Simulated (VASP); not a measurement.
# B16N15 (a cell with a defect) in VASP: further runs

B16N15 (a cell with a defect) is run at these levels: PBE, LDA, r2SCAN; tasks: single point.

Program: VASP 6.6.1. These are calculated values, not measurements. Logs are shortened: lines on timing, memory, paths and dates and some standing lists are left out, and cuts for length are marked.

## Step 1: The cell of the first run

The cell holds a defect, 31 atoms: a = 6.277 Å, b = 6.277 Å, c = 6.277 Å, α = 109.47°, β = 109.47°, γ = 109.47°.

## Step 2: Single point, PBE

INCAR

```
SYSTEM = B16N15
PREC = Accurate
ENCUT = 520
EDIFF = 1E-6
ISMEAR = -1
SIGMA = 0.01
LREAL = Auto
LASPH = .TRUE.
NELM = 120
ALGO = Normal
ISIF = 2
LWAVE = .FALSE.
LCHARG = .FALSE.
GGA = PE
NBANDS = 82
NELECT = 120.0
GGA_COMPAT = .FALSE.
```

KPOINTS

```
Automatic mesh
0
Gamma
  1 1 1
  0.25 0.25 0.25
```

POSCAR

```
B16N15
1.0
   -3.6241103800      3.6241103800     -3.6241103800
    3.6241103800      3.6241103800      3.6241103800
    3.6241103800     -3.6241103800     -3.6241103800
B N
16 15
Direct
    0.0053054400      0.0088736260      0.0062847148
   -0.0067697993      0.2498963622      0.7531869104
   -0.0067675919      0.5028365058      0.5002478705
    0.0053077854      0.7559354470      0.2592248584
    0.2463302456     -0.0030425398      0.7412722622
    0.1907043184      0.2498962242      0.5002471807
    0.2463301076      0.4909197882      0.2473084167
    0.2582462734      0.7559332395      0.0062852666
    0.4992698374     -0.0586697086      0.5002467668
    0.4992694235      0.2498963622      0.1916846970
    0.4992692855      0.5028352641     -0.0057910764
    0.4992683197      0.7438584142      0.7531869104
    0.7402916078     -0.0030429537      0.2473085547
    0.7522084634      0.2498965001     -0.0057892828
    0.8078330109      0.5584602255      0.8088115959
    0.7522097050      0.7438595179      0.5002471807
    0.0021882612      0.0029866640      0.2533365168
   -0.0007328695      0.2498970520      0.0002468192
   -0.0036484816      0.5000674124      0.7504191967
   -0.0007294204      0.7498976894      0.5002475946
    0.2523580697      0.0029854223      0.0031657424
    0.2490979593      0.2498966381      0.7471586724
    0.2490964417      0.4968067501      0.5002470427
    0.2523598633      0.7528173024      0.2533377584
    0.4992688716     -0.0002752400      0.7471574307
    0.4992702513      0.4968066122      0.2500788897
    0.4992695614      0.7498954819      0.0002469572
    0.7461802253     -0.0002753779      0.5002475946
    0.7461803633      0.2498973279      0.2500794416
    0.7494399219      0.5000672744     -0.0026721040
    0.7494411635      0.7469791800      0.7504190587
```

Potentials or basis: VASP PAW PBE potentials, release 64 (B, N).

Launch:

```
> cat potpaw_PBE.64/B/POTCAR potpaw_PBE.64/N/POTCAR > POTCAR
> mpirun -np 1 vasp_std > vasp.out
```

OUTCAR:

```text
SYSTEM = B16N15
   PREC = Accurate
   ENCUT = 520
   EDIFF = 1E-6
   ISMEAR = -1
   LREAL = Auto
   LASPH = .TRUE.
   NELM = 120
   ISIF = 2
   GGA = PE
   NELECT = 120.0

 ion  position               nearest neighbor table
   1  0.005  0.009  0.006-  18 1.54  17 1.57  21 1.57  31 1.62
   2  0.993  0.250  0.753-  18 1.54  19 1.57  28 1.57  22 1.62
   3  0.993  0.503  0.500-  20 1.54  29 1.57  19 1.57  23 1.62
   4  0.005  0.756  0.259-  20 1.54  24 1.57  17 1.57  30 1.62
   5  0.246  0.997  0.741-  20 1.54  25 1.57  22 1.57  21 1.62
   6  0.191  0.250  0.500-  17 1.47  23 1.47  22 1.47
   7  0.246  0.491  0.247-  18 1.54  23 1.57  26 1.57  24 1.62
   8  0.258  0.756  0.006-  27 1.54  24 1.57  21 1.57  19 1.62
   9  0.499  0.941  0.500-  24 1.47  28 1.47  25 1.47
  10  0.499  0.250  0.192-  26 1.47  29 1.47  21 1.47
  11  0.499  0.503  0.994-  27 1.54  22 1.57  30 1.57  26 1.62
  12  0.499  0.744  0.753-  27 1.54  23 1.57  31 1.57  25 1.62
  13  0.740  0.997  0.247-  27 1.54  28 1.57  29 1.57  17 1.62
  14  0.752  0.250  0.994-  18 1.54  30 1.57  25 1.57  29 1.62
  15  0.808  0.558  0.809-  30 1.47  19 1.47  31 1.47
  16  0.752  0.744  0.500-  20 1.54  26 1.57  31 1.57  28 1.62
  17  0.002  0.003  0.253-   6 1.47   1 1.57   4 1.57  13 1.62
  18  0.999  0.250  0.000-  14 1.54   2 1.54   1 1.54   7 1.54
  19  0.996  0.500  0.750-  15 1.47   2 1.57   3 1.57   8 1.62
  20  0.999  0.750  0.500-   4 1.54   5 1.54  16 1.54   3 1.54
  21  0.252  0.003  0.003-  10 1.47   8 1.57   1 1.57   5 1.62
[... 8 lines left out ...]
  30  0.749  0.500  0.997-  15 1.47  11 1.57  14 1.57   4 1.62
  31  0.749  0.747  0.750-  15 1.47  16 1.57  12 1.57   1 1.62

  LATTYP: Found a body centered cubic cell.
 ALAT       =     7.2482207600

  Lattice vectors:

 A1 = (  -3.6241103800,   3.6241103800,  -3.6241103800)
 A2 = (   3.6241103800,   3.6241103800,   3.6241103800)
 A3 = (   3.6241103800,  -3.6241103800,  -3.6241103800)

Analysis of symmetry for initial positions (statically):
=====================================================================
 Subroutine PRICEL returns:
 Original cell was already a primitive cell.

 Routine SETGRP: Setting up the symmetry group for a
 body centered cubic supercell.

 Subroutine GETGRP returns: Found 24 space group operations
 (whereof  1 operations were pure point group operations)
 out of a pool of 48 trial point group operations.

The static configuration has the point symmetry C_1 .
 The point group associated with its full space group is T_d .

Analysis of symmetry for dynamics (positions and initial velocities):
[... 152 lines left out ...]
   ISIF   =      2    stress and relaxation
   ISYM   =      2    0-nonsym 1-usesym 2-fastsym
   POTIM  = 0.5000    time-step for ionic-motion
   TEBEG  =    0.0;   TEEND  =   0.0 temperature during run
   PSTRESS=    0.0 pullay stress
   NELECT =     120.0000    total number of electrons
   NUPDOWN=      -1.0000    fix difference up-down
   EMIN   =  10.00;   EMAX   =-10.00  energy-range for DOS
   EFERMI =   0.00;   METHOD = LEGACY
   ISMEAR =    -1;   SIGMA  =   0.01  broadening in eV -4-tet -1-fermi 0-gaus
   EFERMI_NEDOS =   21; number of points for ismear=-14 and -15
   IALGO  =     38    algorithm
   IMIX   =      4    mixing-type and parameters
     AMIX     =   0.40;   BMIX     =  1.00
     AMIX_MAG =   1.60;   BMIX_MAG =  1.00
  volume/ion in A,a.u.               =       6.14        41.45
  Fermi-wavevector in a.u.,A,eV,Ry     =   1.403612  2.652443 26.805212  1.970127
  Thomas-Fermi vector in A             =   2.526257
   LORBIT       =      0    0 simple, 1 ext, 2 COOP (PROOUT), +10 PAW based schemes
   GGA     = PE    functional components
   LHFCALC =     F    Hartree Fock is set to
   AEXX    =    0.0000 exact exchange contribution
   IVDW    =     0    specifies the selected vdW correction
   LEPSILON=     F    determine dielectric tensor
   LRPA    =     F    only Hartree local field effects (RPA)
 non-spin polarized calculation
  energy-cutoff  :      520.00
  volume of cell :      190.40
 maximum number of plane-waves:      5072
 NGX is ok and might be reduce to    48
   NGX = 23   NGY = 23   NGZ = 23

 number of electron     120.0000020 magnetization

 Free energy of the ion-electron system (eV)
  ---------------------------------------------------
  ext. energy  EPLUGINS =         0.00000000
  ---------------------------------------------------
  free energy    TOTEN  =      -289.41296526 eV

  energy without entropy =     -289.41296526  energy(sigma->0) =     -289.41296526

 E-fermi :   6.0442     XC(G=0): -12.3391

 val. band max:        5.7500838383   @ k =   0.2500   0.2500   0.2500
 cond. band min:       8.9519709636   @ k =   0.2500   0.2500   0.2500
 fundamental gap:      3.2018871252
 Fermi energy:         6.0442005019

 k-point     1 :       0.2500    0.2500    0.2500
  band No.  band energies     occupation
      1     -11.7764      2.00000
      2     -11.7763      2.00000
      3     -11.7762      2.00000
      4     -11.2817      2.00000
      5      -8.8218      2.00000
      6      -8.8218      2.00000
[... 64 lines left out ...]
     71      14.6881      0.00000
     72      15.2539      0.00000
 [bands above 72 left out]

------------------------ aborting loop because EDIFF is reached ----------------------------------------

  FORCE on cell =-STRESS in cart. coord.  units (eV):
  Direction    XX          YY          ZZ          XY          YZ          ZX
  --------------------------------------------------------------------------------------
  -------------------------------------------------------------------------------------
  Total      -25.1598556    -25.1598556    -25.1598556      0.0000000      0.0000000      0.0000000
  in kB     -211.7163929   -211.7163929   -211.7163929      0.0000000      0.0000000      0.0000000
  external PRESSURE =    -211.7163929 kB  Pullay stress =       0.0000000 kB

 VOLUME and BASIS-vectors are now :
 -----------------------------------------------------------------------------
  energy-cutoff  :      520.00
  volume of cell :      190.40
      direct lattice vectors                 reciprocal lattice vectors
    -3.624110380  3.624110380 -3.624110380     0.000000000  0.137964893 -0.137964893
     3.624110380  3.624110380  3.624110380     0.137964893  0.137964893  0.000000000
     3.624110380 -3.624110380 -3.624110380     0.137964893  0.000000000 -0.137964893

 POSITION                                       TOTAL-FORCE (eV/Angst)
 -----------------------------------------------------------------------------------
      0.03571      0.02861     -0.00985        -0.008143     -0.008143     -0.001694
      0.03571      1.77560     -5.42356        -0.008143      0.008143      0.001694
      0.03570      3.60897     -3.59020        -0.008143     -0.001694     -0.008143
      3.65982      1.81937      1.78090        -0.008143      0.001694      0.008143
      5.40681      1.81936      0.03390         0.008143      0.001694     -0.008143
      2.02747     -0.21617     -1.59843        -0.005647      0.005647     -0.005647
[... 23 lines left out ...]
      2.71067      0.91393     -4.51818         0.007605     -0.011893     -0.007605
      2.71068      2.70359     -2.72852         0.007605      0.007605      0.011893
 -----------------------------------------------------------------------------------
    total drift:                               -0.028620     -0.008762      0.017354

  FREE ENERGIE OF THE ION-ELECTRON SYSTEM (eV)
  ---------------------------------------------------
  free  energy   TOTEN  =      -289.4129652565 eV

  energy  without entropy=     -289.4129652565  energy(sigma->0) =     -289.41296526
```

stdout:

```text
POSCAR found type information on POSCAR B N
 POSCAR found :  2 types and      31 ions
 scaLAPACK will be used
 LDA part: xc-table for (Slater+PW92), standard interpolation
 POSCAR, INCAR and KPOINTS ok, starting setup
 FFT: planning ... GRIDC
 FFT: planning ... GRID_SOFT
 FFT: planning ... GRID
 WAVECAR not read
 entering main loop
 the old and the new charge density differ
 old charge density:   123.00000 new  120.00000
    0.266E+01
```

Wall time 36 s (1 thread of Intel Xeon 6975P-C (Granite Rapids), shared host); peak memory 0.32 GiB.

Results:

| Item | Value |
| --- | --- |
| Free energy | -289.4130 eV |
| Largest force | 0.016 eV/Å |

Forces in eV/Å, atoms in the order of the input:
```
B   -0.008 -0.008 -0.002
B   -0.008  0.008  0.002
B   -0.008 -0.002 -0.008
B   -0.008  0.002  0.008
B    0.008  0.002 -0.008
B   -0.006  0.006 -0.006
B    0.008  0.008 -0.002
B    0.002 -0.008  0.008
B    0.006  0.006  0.006
B    0.006 -0.006 -0.006
B   -0.002 -0.008 -0.008
B   -0.002  0.008  0.008
B    0.002  0.008 -0.008
B    0.008 -0.008  0.002
B   -0.006 -0.006  0.006
B    0.008 -0.002  0.008
N   -0.012 -0.008  0.008
N    0.000  0.000  0.000
N   -0.012  0.008 -0.008
N    0.000  0.000  0.000
N   -0.008 -0.012  0.008
N    0.008 -0.008 -0.012
N    0.008  0.012  0.008
N   -0.008 -0.008  0.012
N    0.012 -0.008 -0.008
N    0.012  0.008  0.008
N    0.000  0.000  0.000
N   -0.008  0.012 -0.008
N   -0.008  0.008 -0.012
N    0.008 -0.012 -0.008
N    0.008  0.008  0.012
```

Caveat: the k points lie up to 1.23 Å⁻¹ apart; the cell carries a net charge on a neutralising background, which shifts energy and pressure; the cell is charged against a uniform background, so pressure and absolute levels hang on convention.

## Step 3: Single point, PBE

INCAR

```
SYSTEM = B16N15
PREC = Accurate
ENCUT = 520
EDIFF = 1E-6
ISMEAR = -1
SIGMA = 0.01
LREAL = Auto
LASPH = .True.
NELM = 120
ALGO = Normal
ISIF = 2
LWAVE = .False.
LCHARG = .False.
GGA = PE
NELECT = 120.0
NBANDS = 82
GGA_COMPAT = .False.
```

KPOINTS is that of step 2.

POSCAR

```
B16N15
1.0
   -3.6241103800      3.6241103800     -3.6241103800
    3.6241103800      3.6241103800      3.6241103800
    3.6241103800     -3.6241103800     -3.6241103800
B N
16 15
Direct
    0.0005902138      0.0026180218     -0.0556362745
    0.0005834535      0.2555467143      0.7469264774
    0.0005772451      0.4966251883      0.5059256777
    0.0005533772      0.6940104567      0.2529357287
    0.2534989014      0.0026000864      0.7468947455
    0.3091608374      0.3112596973      0.5615754728
    0.2535142155      0.4966057353      0.2529634597
    0.2416042582      0.7496935013      0.0000597388
    0.4944848010      0.0026123652      0.5059073284
    0.4945217756      0.2555703063      0.2529800155
    0.5066291607      0.5086489667      0.0119358947
    0.5066498554      0.7616267747      0.7590410367
    0.6919878914      0.0026214709      0.2529986407
    0.7476226483      0.2436293069      0.0000073121
    0.7595570254      0.5086488287      0.7590075112
    0.7476400319      0.7496450757      0.4939679845
    0.4976363330      0.2527900378      0.5031229209
    0.0005797285      0.2495416544      0.0028273145
    0.0005888342      0.5026132786      0.7529538877
    0.0005602754      0.7524603873      0.4998870923
    0.2474917720      0.0026206431      0.0027932372
    0.2507150458      0.2527664458      0.7500275143
    0.2507423629      0.4997354689      0.5031357516
    0.2474894266      0.7524743217      0.2529531123
    0.5005922309      0.0026251960      0.7529965188
    0.5005438052      0.5026147962      0.2529510428
    0.5035427481      0.7557089086      0.0060649367
    0.7504054002      0.0026314044      0.4999015786
    0.7504127123      0.2495477249      0.2529790497
    0.7536270184      0.5054941235      0.0060194083
    0.7536759959      0.7557006307      0.7558901945
```

Potentials or basis: VASP PAW PBE potentials, release 64 (B, N).

Launch:

```
> cat potpaw_PBE.64/B/POTCAR potpaw_PBE.64/N/POTCAR > POTCAR
> mpirun -np 1 vasp_std > vasp.out
```

Wall time 33 s (1 thread of Intel Xeon 6975P-C (Granite Rapids), shared host); peak memory 0.32 GiB.

The run converged. Its results:

| Item | Value |
| --- | --- |
| Free energy | -289.4129 eV |
| Largest force | 0.019 eV/Å |

Forces in eV/Å, atoms in the order of the input:
```
B    0.011 -0.009 -0.008
B    0.002 -0.009 -0.006
B   -0.007  0.006  0.008
B    0.009  0.008  0.007
B    0.013 -0.008 -0.003
B   -0.014 -0.010  0.008
B    0.007 -0.004  0.006
B   -0.004  0.011 -0.003
B   -0.010  0.014 -0.002
B   -0.012 -0.001 -0.007
B   -0.005 -0.001  0.010
B   -0.011 -0.008 -0.001
B   -0.009  0.013 -0.006
B    0.012  0.008 -0.006
B    0.000 -0.005  0.008
B    0.017  0.000 -0.005
N   -0.006  0.006 -0.009
N    0.006  0.010  0.011
N    0.007 -0.002 -0.002
N    0.002 -0.005 -0.006
N   -0.008  0.008 -0.011
N    0.008 -0.007 -0.010
N    0.010  0.009  0.009
N   -0.005  0.003 -0.009
N   -0.002 -0.001  0.008
N   -0.002  0.004 -0.004
N   -0.005 -0.011  0.009
N    0.005 -0.012 -0.011
N    0.008  0.008  0.009
N   -0.006 -0.004  0.005
N   -0.008 -0.010  0.009
```

Levels at points of the mesh, in eV from the Fermi level:
| k point | band 56 | band 57 | band 58 | band 59 | band 60 | band 61 | band 62 | band 63 | band 64 | band 65 |
| --- | --- | --- | --- | --- | --- | --- | --- | --- | --- | --- |
| (0.25, 0.25, 0.25) | -0.48 | -0.47 | -0.29 | -0.29 | -0.29 | 2.91 | 5.78 | 5.78 | 5.78 | 8.39 |

Caveat: the k points lie up to 1.23 Å⁻¹ apart; the cell carries a net charge on a neutralising background, which shifts energy and pressure; the cell is charged against a uniform background, so pressure and absolute levels hang on convention.

## Step 4: Single point, LDA

INCAR

```
SYSTEM = B16N15
PREC     = Accurate       ! precision mode
ENCUT    = 520            ! plane-wave cutoff, eV
EDIFF    = 1E-6           ! SCF threshold, eV
ISMEAR   = -1             ! smearing method
SIGMA    = 0.01           ! smearing width, eV
LREAL    = Auto         
LASPH    = .True.         ! aspherical terms in the spheres
NELM     = 120            ! most SCF steps
ALGO     = Normal         ! electronic algorithm
ISIF     = 2              ! what is computed and relaxed
LWAVE    = .False.        ! write WAVECAR
LCHARG   = .True.         ! write CHGCAR
LELF     = .True.         ! ELF
LVHAR    = .True.       
NBANDS   = 82             ! bands
NELECT   = 120.0        
GGA_COMPAT= .False.
```

KPOINTS is that of step 3.

POSCAR

```
B16N15
1.0
   -3.6241103800      3.6241103800     -3.6241103800
    3.6241103800      3.6241103800      3.6241103800
    3.6241103800     -3.6241103800     -3.6241103800
B N
16 15
Direct
    0.0053054100      0.0088735800      0.0062846300
   -0.0067698200      0.2498962900      0.7531868300
   -0.0067675700      0.5028364800      0.5002478600
    0.0053078100      0.7559355000      0.2592249000
    0.2463301700     -0.0030425600      0.7412721900
    0.1907042100      0.2498961100      0.5002470800
    0.2463301500      0.4909197900      0.2473084900
    0.2582462900      0.7559332900      0.0062853400
    0.4992697800     -0.0586697500      0.5002467600
    0.4992694700      0.2498964200      0.1916846700
    0.4992692400      0.5028353000     -0.0057911100
    0.4992683200      0.7438584400      0.7531870100
    0.7402916300     -0.0030429600      0.2473085300
    0.7522084000      0.2498965000     -0.0057892400
    0.8078330200      0.5584602000      0.8088115300
    0.7522096900      0.7438594400      0.5002471500
    0.0021882000      0.0029866900      0.2533364700
   -0.0007328500      0.2498970300      0.0002468100
   -0.0036485700      0.5000674000      0.7504191600
   -0.0007295100      0.7498976800      0.5002475400
    0.2523580100      0.0029853600      0.0031657200
    0.2490980400      0.2498966900      0.7471587400
    0.2490963700      0.4968067600      0.5002470500
    0.2523599300      0.7528172900      0.2533377000
    0.4992688800     -0.0002751900      0.7471574700
    0.4992703000      0.4968066400      0.2500788400
    0.4992696000      0.7498954300      0.0002469400
    0.7461802800     -0.0002753600      0.5002476500
    0.7461803800      0.2498974500      0.2500794500
    0.7494399100      0.5000672700     -0.0026721700
    0.7494411700      0.7469791800      0.7504190900
```

Potentials or basis: VASP PAW LDA potentials, release 64 (B, N).

Launch:

```
> cat potpaw_LDA.64/B/POTCAR potpaw_LDA.64/N/POTCAR > POTCAR
> mpirun -np 1 vasp_std > vasp.out
```

It took 27 s on 1 thread of Intel Xeon 6975P-C (Granite Rapids), shared host; peak memory 0.25 GiB.

It converged, with:

- Free energy: -319.2652 eV
- Largest force: 0.052 eV/Å

Forces in eV/Å, atoms in the order of the input:
```
B    0.002  0.002 -0.003
B    0.002 -0.002  0.003
B    0.002 -0.003  0.002
B    0.002  0.003 -0.002
B   -0.002  0.003  0.002
B    0.030 -0.030  0.030
B   -0.002 -0.002 -0.003
B    0.003  0.002 -0.002
B   -0.030 -0.030 -0.030
B   -0.030  0.030  0.030
B   -0.003  0.002  0.002
B   -0.003 -0.002 -0.002
B    0.003 -0.002  0.002
B   -0.002  0.002  0.003
B    0.030  0.030 -0.030
B   -0.002 -0.003 -0.002
N    0.024 -0.026  0.026
N    0.000  0.000  0.000
N    0.024  0.026 -0.026
N    0.000  0.000  0.000
N   -0.026  0.024  0.026
N    0.026 -0.026  0.024
N    0.026 -0.024  0.026
N   -0.026 -0.026 -0.024
N   -0.024 -0.026 -0.026
N   -0.024  0.026  0.026
N    0.000  0.000  0.000
N   -0.026 -0.024 -0.026
N   -0.026  0.026  0.024
N    0.026  0.024 -0.026
N    0.026  0.026 -0.024
```

Levels at points of the mesh, in eV from the Fermi level:
```
           k point  band 57  band 58  band 59  band 60  band 61  band 62  band 63  band 64
(0.25, 0.25, 0.25)    -0.47    -0.29    -0.29    -0.29     2.70     5.65     5.65     5.65
```

Caveat: the k points lie up to 1.23 Å⁻¹ apart; the cell carries a net charge on a neutralising background, which shifts energy and pressure; the cell is charged against a uniform background, so pressure and absolute levels hang on convention.

(Part 1 of 2 ends here.)
